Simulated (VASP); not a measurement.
# Tl16Pd7 (a cell with a defect) in VASP: single point with PBE

Aim: the single point of Tl16Pd7 (a cell with a defect) with PBE.

All numbers are computed with VASP 6.6.1; they aren't measurements. Logs are shortened: lines on timing, memory, paths and dates and some standing lists are left out, and cuts for length are marked.

### 1 Starting point

The cell holds a defect, 23 atoms: a = 11.022 Å, b = 11.022 Å, c = 5.511 Å, α = 105.56°, β = 105.56°, γ = 117.61°.

### 2 Single point, PBE

Contents of INCAR:

```
SYSTEM = Tl16Pd7
PREC = Accurate ; ENCUT = 520
EDIFF = 1E-6 ; ISMEAR = -1
SIGMA = 0.1 ; LREAL = Auto
LASPH = .True. ; NELM = 100
ALGO = Fast ; ISIF = 2
LWAVE = .False. ; LCHARG = .False.
GGA = PE ; NBANDS = 156
```

Contents of KPOINTS:

```
regular mesh
0
Gamma
  2 2 3
  0 0 0
```

Contents of POSCAR:

```
Tl16Pd7
1.0
   -6.6667700000      6.6667700000      5.7092660000
    6.6667700000     -6.6667700000      5.7092660000
    3.3333850000      3.3333850000     -2.8546330000
Pd Tl
7 16
Direct
    0.1245205130      0.1257759186     -0.0002431462
    0.3781432288      0.3773928654      0.0082923215
    0.1235563313      0.6264464115     -0.0016285248
    0.3784330488      0.8719991236      0.0004357432
    0.6240147593      0.1269008645      0.0023894630
    0.8747192021      0.3757416612      0.0004006438
    0.8729852574      0.8722740434     -0.0080043259
    0.3288625210      0.0795806349      0.8281581635
    0.0813521650      0.1692102282      0.4999460008
    0.1694087074      0.4200989217      0.1724904264
    0.4224520659      0.3389590850      0.5149298686
    0.3401378754      0.5820064264      0.8345675642
    0.0815745334      0.6680549429      0.5012823301
    0.1708460719      0.9216009352      0.1722759297
    0.4189188646      0.8314451704      0.5003574445
    0.8303833236      0.0811210122      0.8277872193
    0.5823628698      0.1688336045      0.4994444086
    0.6677585371      0.4256867393      0.1656370326
    0.9177733850      0.3327327281      0.5004061937
    0.8245995030      0.5826120038      0.8348522598
    0.5844739971      0.6661661059      0.4996292057
    0.6684207766      0.9103119772      0.1655215344
    0.9116448397      0.8281105345      0.4853489771
```

Potentials or basis: VASP PAW PBE potentials, release 64 (Pd, Tl_d).

Run with:

```
> cat potpaw_PBE.64/Pd/POTCAR potpaw_PBE.64/Tl_d/POTCAR > POTCAR
> mpirun -np 1 vasp_std > vasp.out
```

OUTCAR:

```text
SYSTEM = Tl16Pd7
   PREC = Accurate
   ENCUT = 520
   EDIFF = 1E-6
   ISMEAR = -1
   LREAL = Auto
   LASPH = .True.
   NELM = 100
   ISIF = 2
   GGA = PE

 ion  position               nearest neighbor table
   1  0.125  0.126  1.000-   8 2.86  14 2.86   2 2.86   7 2.86   9 2.87   9 2.87  16 2.88  10 2.88
                            23 2.93  11 2.94
   2  0.378  0.377  0.008-  18 2.81  21 2.83  12 2.83  11 2.85   1 2.86  10 2.87  11 2.88   8 2.89
                             9 2.91
   3  0.124  0.626  0.998-  13 2.85   4 2.85   6 2.86  19 2.87  14 2.87  13 2.88  10 2.89  15 2.89
                            20 2.93  12 2.96
   4  0.378  0.872  0.000-   3 2.85   5 2.85  15 2.86  15 2.86  22 2.86  12 2.86  17 2.89  13 2.89
                            14 2.91   8 2.91
   5  0.624  0.127  0.002-  17 2.85   4 2.85   6 2.86  19 2.87   8 2.87  17 2.88  16 2.89  15 2.89
                            18 2.93  22 2.96
   6  0.875  0.376  0.000-   5 2.86   3 2.86  13 2.87  17 2.87  19 2.87  19 2.87  16 2.88  10 2.88
                            18 2.89  20 2.89
   7  0.873  0.872  0.992-  20 2.81  22 2.83  21 2.83  23 2.84   1 2.86  16 2.87  23 2.88  14 2.89
                             9 2.91
   8  0.329  0.080  0.828-   1 2.86   5 2.87   2 2.89   4 2.91  14 3.09  14 3.22  18 3.35  17 3.52
                             9 3.54  15 3.54  13 3.57  11 3.60  11 3.62  23 3.62  17 3.63
   9  0.081  0.169  0.500-   1 2.87   1 2.87   7 2.91   2 2.91  19 3.08  11 3.30  23 3.30  16 3.52
[... 9 lines left out ...]
  14  0.171  0.922  0.172-   1 2.86   3 2.87   7 2.89   4 2.91   8 3.09   8 3.22  20 3.35  13 3.52
                             9 3.53  15 3.54  17 3.57  23 3.60  23 3.62  11 3.62  13 3.63
  15  0.419  0.831  0.500-   4 2.86   4 2.86   3 2.89   5 2.89  21 3.12  13 3.30  17 3.30  22 3.52
                            12 3.53   8 3.54  14 3.54  10 3.57  16 3.57  12 3.62  22 3.62
  16  0.830  0.081  0.828-   7 2.87   1 2.88   6 2.88   5 2.89  22 3.12  22 3.28  10 3.31   9 3.52
                            17 3.52  19 3.53  23 3.54  15 3.57  21 3.60   9 3.60  19 3.61
  17  0.582  0.169  0.499-   5 2.85   6 2.87   5 2.88   4 2.89  11 3.11  19 3.28  15 3.30   8 3.52
                            16 3.52  18 3.53  14 3.57  20 3.59  22 3.61   8 3.63  18 3.68
  18  0.668  0.426  0.166-   2 2.81   6 2.89   5 2.93  20 3.15  20 3.16   8 3.35  11 3.41  21 3.44
                            23 3.50  17 3.53  13 3.59  19 3.60  11 3.65  17 3.68
  19  0.918  0.333  0.500-   3 2.87   5 2.87   6 2.87   6 2.87   9 3.08  13 3.27  17 3.28  10 3.53
                            16 3.53  18 3.60  20 3.60  16 3.61  10 3.61  12 3.67  22 3.67
  20  0.825  0.583  0.835-   7 2.81   6 2.89   3 2.93  18 3.15  18 3.16  14 3.35  23 3.41  21 3.44
                            11 3.49  13 3.53  17 3.59  19 3.60  23 3.65  13 3.68
  21  0.584  0.666  0.500-   2 2.83   7 2.83  15 3.12  23 3.23  11 3.24  18 3.44  20 3.44  12 3.48
                            22 3.48  22 3.57  12 3.58  16 3.60  10 3.60
  22  0.668  0.910  0.166-   7 2.83   4 2.86   5 2.96  16 3.12  12 3.21  16 3.28  23 3.42  21 3.48
                            15 3.52  21 3.57   9 3.59  17 3.61  15 3.62  19 3.67
  23  0.912  0.828  0.485-   7 2.84   7 2.88   1 2.93  13 3.11  21 3.23   9 3.30  20 3.41  22 3.42
                            18 3.50  16 3.54  14 3.60  14 3.62   8 3.62  20 3.65

  Warning from LATTYP: Got some problem with cell dimensions!
  Tried to take original basis but could not verify dimensions!
  LATTYP: Found a base centered monoclinic cell.
 ALAT       =    11.0221305892
 B/A-ratio  =     1.7107829516
 C/A-ratio  =     0.5000000000
 COS(beta)  =    -0.4633891538

  Lattice vectors:

 A1 = (   3.3333850000, -10.0001550000,  -2.8546330000)
 A2 = ( -10.0001550000,   3.3333850000,  -2.8546330000)
 A3 = (   3.3333850000,   3.3333850000,  -2.8546330000)

Analysis of symmetry for initial positions (statically):
=====================================================================
 Subroutine PRICEL returns:
 Original cell was already a primitive cell.

 Routine SETGRP: Setting up the symmetry group for a
 base centered monoclinic supercell.

 Subroutine GETGRP returns: Found  1 space group operations
 (whereof  1 operations were pure point group operations)
 out of a pool of  4 trial point group operations.

The static configuration has the point symmetry C_1 .

Analysis of symmetry for dynamics (positions and initial velocities):
=====================================================================
 Subroutine PRICEL returns:
 Original cell was already a primitive cell.

 Routine SETGRP: Setting up the symmetry group for a
 base centered monoclinic supercell.

 Subroutine GETGRP returns: Found  1 space group operations
 (whereof  1 operations were pure point group operations)
 out of a pool of  4 trial point group operations.

The dynamic configuration has the point symmetry C_1 .

 Subroutine INISYM returns: Found  1 space group operations
 (whereof  1 operations are pure point group operations),
 and found     1 'primitive' translations

[... 83 lines left out ...]
  Shift w.r.t. Gamma in fractional coordinates (k-lattice)
     0.000000000  0.000000000  0.000000000

 Subroutine IBZKPT returns following result:
 ===========================================

 Found      8 irreducible k-points:

 Following reciprocal coordinates:
            Coordinates               Weight
  0.000000  0.000000  0.000000      1.000000
  0.500000  0.000000  0.000000      1.000000
  0.000000  0.500000  0.000000      1.000000
  0.500000  0.500000  0.000000      1.000000
  0.000000  0.000000  0.333333      2.000000
  0.500000 -0.000000  0.333333      2.000000
  0.000000  0.500000 -0.333333      2.000000
  0.500000  0.500000  0.333333      2.000000
   k-points           NKPTS =      8   k-points in BZ     NKDIM =      8   number of bands    NBANDS=    156
   number of dos      NEDOS =    301   number of ions     NIONS =     23
   total plane-waves  NPLWV = 296352
   dimension x,y,z NGX =    84 NGY =   84 NGZ =   42
   dimension x,y,z NGXF=   168 NGYF=  168 NGZF=   84
   ions per type =               7  16
   NGX,Y,Z   is equivalent  to a cutoff of  12.67, 12.67, 12.67 a.u.
   NGXF,Y,Z  is equivalent  to a cutoff of  25.34, 25.34, 25.34 a.u.
 SYSTEM =  Tl16Pd7
   PREC   = accura    normal or accurate (medium, high low for compatibility)
   ISTART =      0    job   : 0-new  1-cont  2-samecut
   ICHARG =      2    charge: 1-file 2-atom 10-const
   ISPIN  =      1    spin polarized calculation?
   LNONCOLLINEAR =      F non collinear calculations
   LSORBIT =      F    spin-orbit coupling
   LASPH  =      T    aspherical Exc in radial PAW
   ENCUT  =  520.0 eV  38.22 Ry    6.18 a.u.  20.49 20.49 10.25*2*pi/ulx,y,z
   NELM   =    100;   NELMIN=  2; NELMDL= -5     # of ELM steps
   EDIFF  = 0.1E-05   stopping-criterion for ELM
   LREAL  =      T    real-space projection
   EDIFFG = 0.1E-04   stopping-criterion for IOM
   NSW    =      0    number of steps for IOM
   IBRION =     -1    ionic relax: 0-MD 1-quasi-New 2-CG
   NFREE  =      0    steps in history (QN), initial steepest desc. (CG)
   ISIF   =      2    stress and relaxation
   ISYM   =      2    0-nonsym 1-usesym 2-fastsym
   POTIM  = 0.5000    time-step for ionic-motion
   TEBEG  =    0.0;   TEEND  =   0.0 temperature during run
   PSTRESS=    0.0 pullay stress
   NELECT =     278.0000    total number of electrons
   NUPDOWN=      -1.0000    fix difference up-down
   EMIN   =  10.00;   EMAX   =-10.00  energy-range for DOS
   EFERMI =   0.00;   METHOD = LEGACY
   ISMEAR =    -1;   SIGMA  =   0.10  broadening in eV -4-tet -1-fermi 0-gaus
   EFERMI_NEDOS =   21; number of points for ismear=-14 and -15
   IALGO  =     68    algorithm
   IMIX   =      4    mixing-type and parameters
     AMIX     =   0.40;   BMIX     =  1.00
     AMIX_MAG =   1.60;   BMIX_MAG =  1.00
  volume/ion in A,a.u.               =      22.07       148.91
  Fermi-wavevector in a.u.,A,eV,Ry     =   1.339500  2.531288 24.412390  1.794260
  Thomas-Fermi vector in A             =   2.467887
   LORBIT       =      0    0 simple, 1 ext, 2 COOP (PROOUT), +10 PAW based schemes
   GGA     = PE    functional components
   LHFCALC =     F    Hartree Fock is set to
   AEXX    =    0.0000 exact exchange contribution
   IVDW    =     0    specifies the selected vdW correction
   LEPSILON=     F    determine dielectric tensor
   LRPA    =     F    only Hartree local field effects (RPA)
 non-spin polarized calculation
 RMM-DIIS sequential band-by-band and
  energy-cutoff  :      520.00
  volume of cell :      507.51
 maximum number of plane-waves:     13685
 NGX is ok and might be reduce to    84
   NGX = 41   NGY = 41   NGZ = 21

 number of electron     278.0000006 magnetization

 Free energy of the ion-electron system (eV)
  ---------------------------------------------------
  ext. energy  EPLUGINS =         0.00000000
  ---------------------------------------------------
  free energy    TOTEN  =       -73.81353853 eV

  energy without entropy =      -73.41809890  energy(sigma->0) =      -73.61581871

 E-fermi :   8.4825     XC(G=0): -11.2860

 val. band max:        8.4801303721   @ k =   0.5000   0.5000   0.0000
 cond. band min:       8.5037572926   @ k =   0.5000   0.5000   0.3333
 fundamental gap:      0.0236269206
 Fermi energy:         8.4825184358

 k-point     1 :       0.0000    0.0000    0.0000
  band No.  band energies     occupation
      1      -3.6492      2.00000
      2      -3.5985      2.00000
      3      -3.5938      2.00000
      4      -3.5928      2.00000
      5      -3.5898      2.00000
      6      -3.5881      2.00000
[... 1221 lines left out ...]
    150      10.4522      0.00000
    151      10.6503      0.00000
 [bands above 151 left out]

------------------------ aborting loop because EDIFF is reached ----------------------------------------

  FORCE on cell =-STRESS in cart. coord.  units (eV):
  Direction    XX          YY          ZZ          XY          YZ          ZX
  --------------------------------------------------------------------------------------
  -------------------------------------------------------------------------------------
  Total       20.7704231     20.7620277     18.4124814      0.8398196      1.4042727      1.4045228
  in kB       65.5714379     65.5449340     58.1275054      2.6512785      4.4332358      4.4340252
  external PRESSURE =      63.0812924 kB  Pullay stress =       0.0000000 kB

 VOLUME and BASIS-vectors are now :
 -----------------------------------------------------------------------------
  energy-cutoff  :      520.00
  volume of cell :      507.51
      direct lattice vectors                 reciprocal lattice vectors
    -6.666770000  6.666770000  5.709266000     0.000000000  0.074998838  0.087576932
     6.666770000 -6.666770000  5.709266000     0.074998838  0.000000000  0.087576932
     3.333385000  3.333385000 -2.854633000     0.149997675  0.149997675  0.000000000

 POSITION                                       TOTAL-FORCE (eV/Angst)
 -----------------------------------------------------------------------------------
      3.34094      3.32420     -1.42493         0.000082      0.005019     -0.002676
      0.02264      0.03264      4.28988        -0.000560     -0.002392     -0.002537
      6.68061     -0.02470      1.43198         0.003557     -0.001676     -0.000173
      3.29194     -3.28904      7.13781        -0.000813     -0.001341      0.002067
     -3.30618      3.32211      4.28036         0.000196     -0.001947     -0.000085
     -3.32523      3.32790      7.13807        -0.003641      0.003136     -0.000512
[... 15 lines left out ...]
      2.16438     -1.06089      8.54090         0.001302      0.002268     -0.002240
      1.06095      2.17476      8.54723        -0.000283      0.001642     -0.001889
 -----------------------------------------------------------------------------------
    total drift:                                0.001165      0.001377     -0.003732

  FREE ENERGIE OF THE ION-ELECTRON SYSTEM (eV)
  ---------------------------------------------------
  free  energy   TOTEN  =       -73.8135385315 eV

  energy  without entropy=      -73.4180988962  energy(sigma->0) =      -73.61581871
```

It took 13 min on 1 thread of Intel Xeon Platinum 8559C (Emerald Rapids), shared host; peak memory 0.84 GiB.

What came out:

| Quantity | Value |
| --- | --- |
| Free energy | -73.8135 eV |
| Pressure | 6.3 GPa |
| Largest force | 0.006 eV/Å |
| Band gap on the k mesh | none (metal or under the smearing width) |

Forces on the atoms (eV/Å):
```
Pd   0.000  0.005 -0.003
Pd  -0.001 -0.002 -0.003
Pd   0.004 -0.002  0.000
Pd  -0.001 -0.001  0.002
Pd   0.000 -0.002  0.000
Pd  -0.004  0.003 -0.001
Pd  -0.003 -0.001  0.005
Tl  -0.003  0.001  0.002
Tl   0.001 -0.002  0.000
Tl   0.001 -0.001 -0.002
Tl  -0.001  0.000  0.001
Tl  -0.001 -0.001  0.001
Tl  -0.001 -0.001  0.000
Tl   0.001  0.001 -0.002
Tl   0.001  0.000  0.001
Tl   0.000 -0.001  0.000
Tl   0.000  0.000  0.000
Tl   0.003  0.000  0.003
Tl   0.000 -0.002 -0.001
Tl   0.000 -0.001  0.000
Tl   0.003  0.001 -0.001
Tl   0.001  0.002 -0.002
Tl   0.000  0.002 -0.002
```

Caveat: the k mesh is coarse (spacing up to 0.44 Å⁻¹), so the values aren't converged.
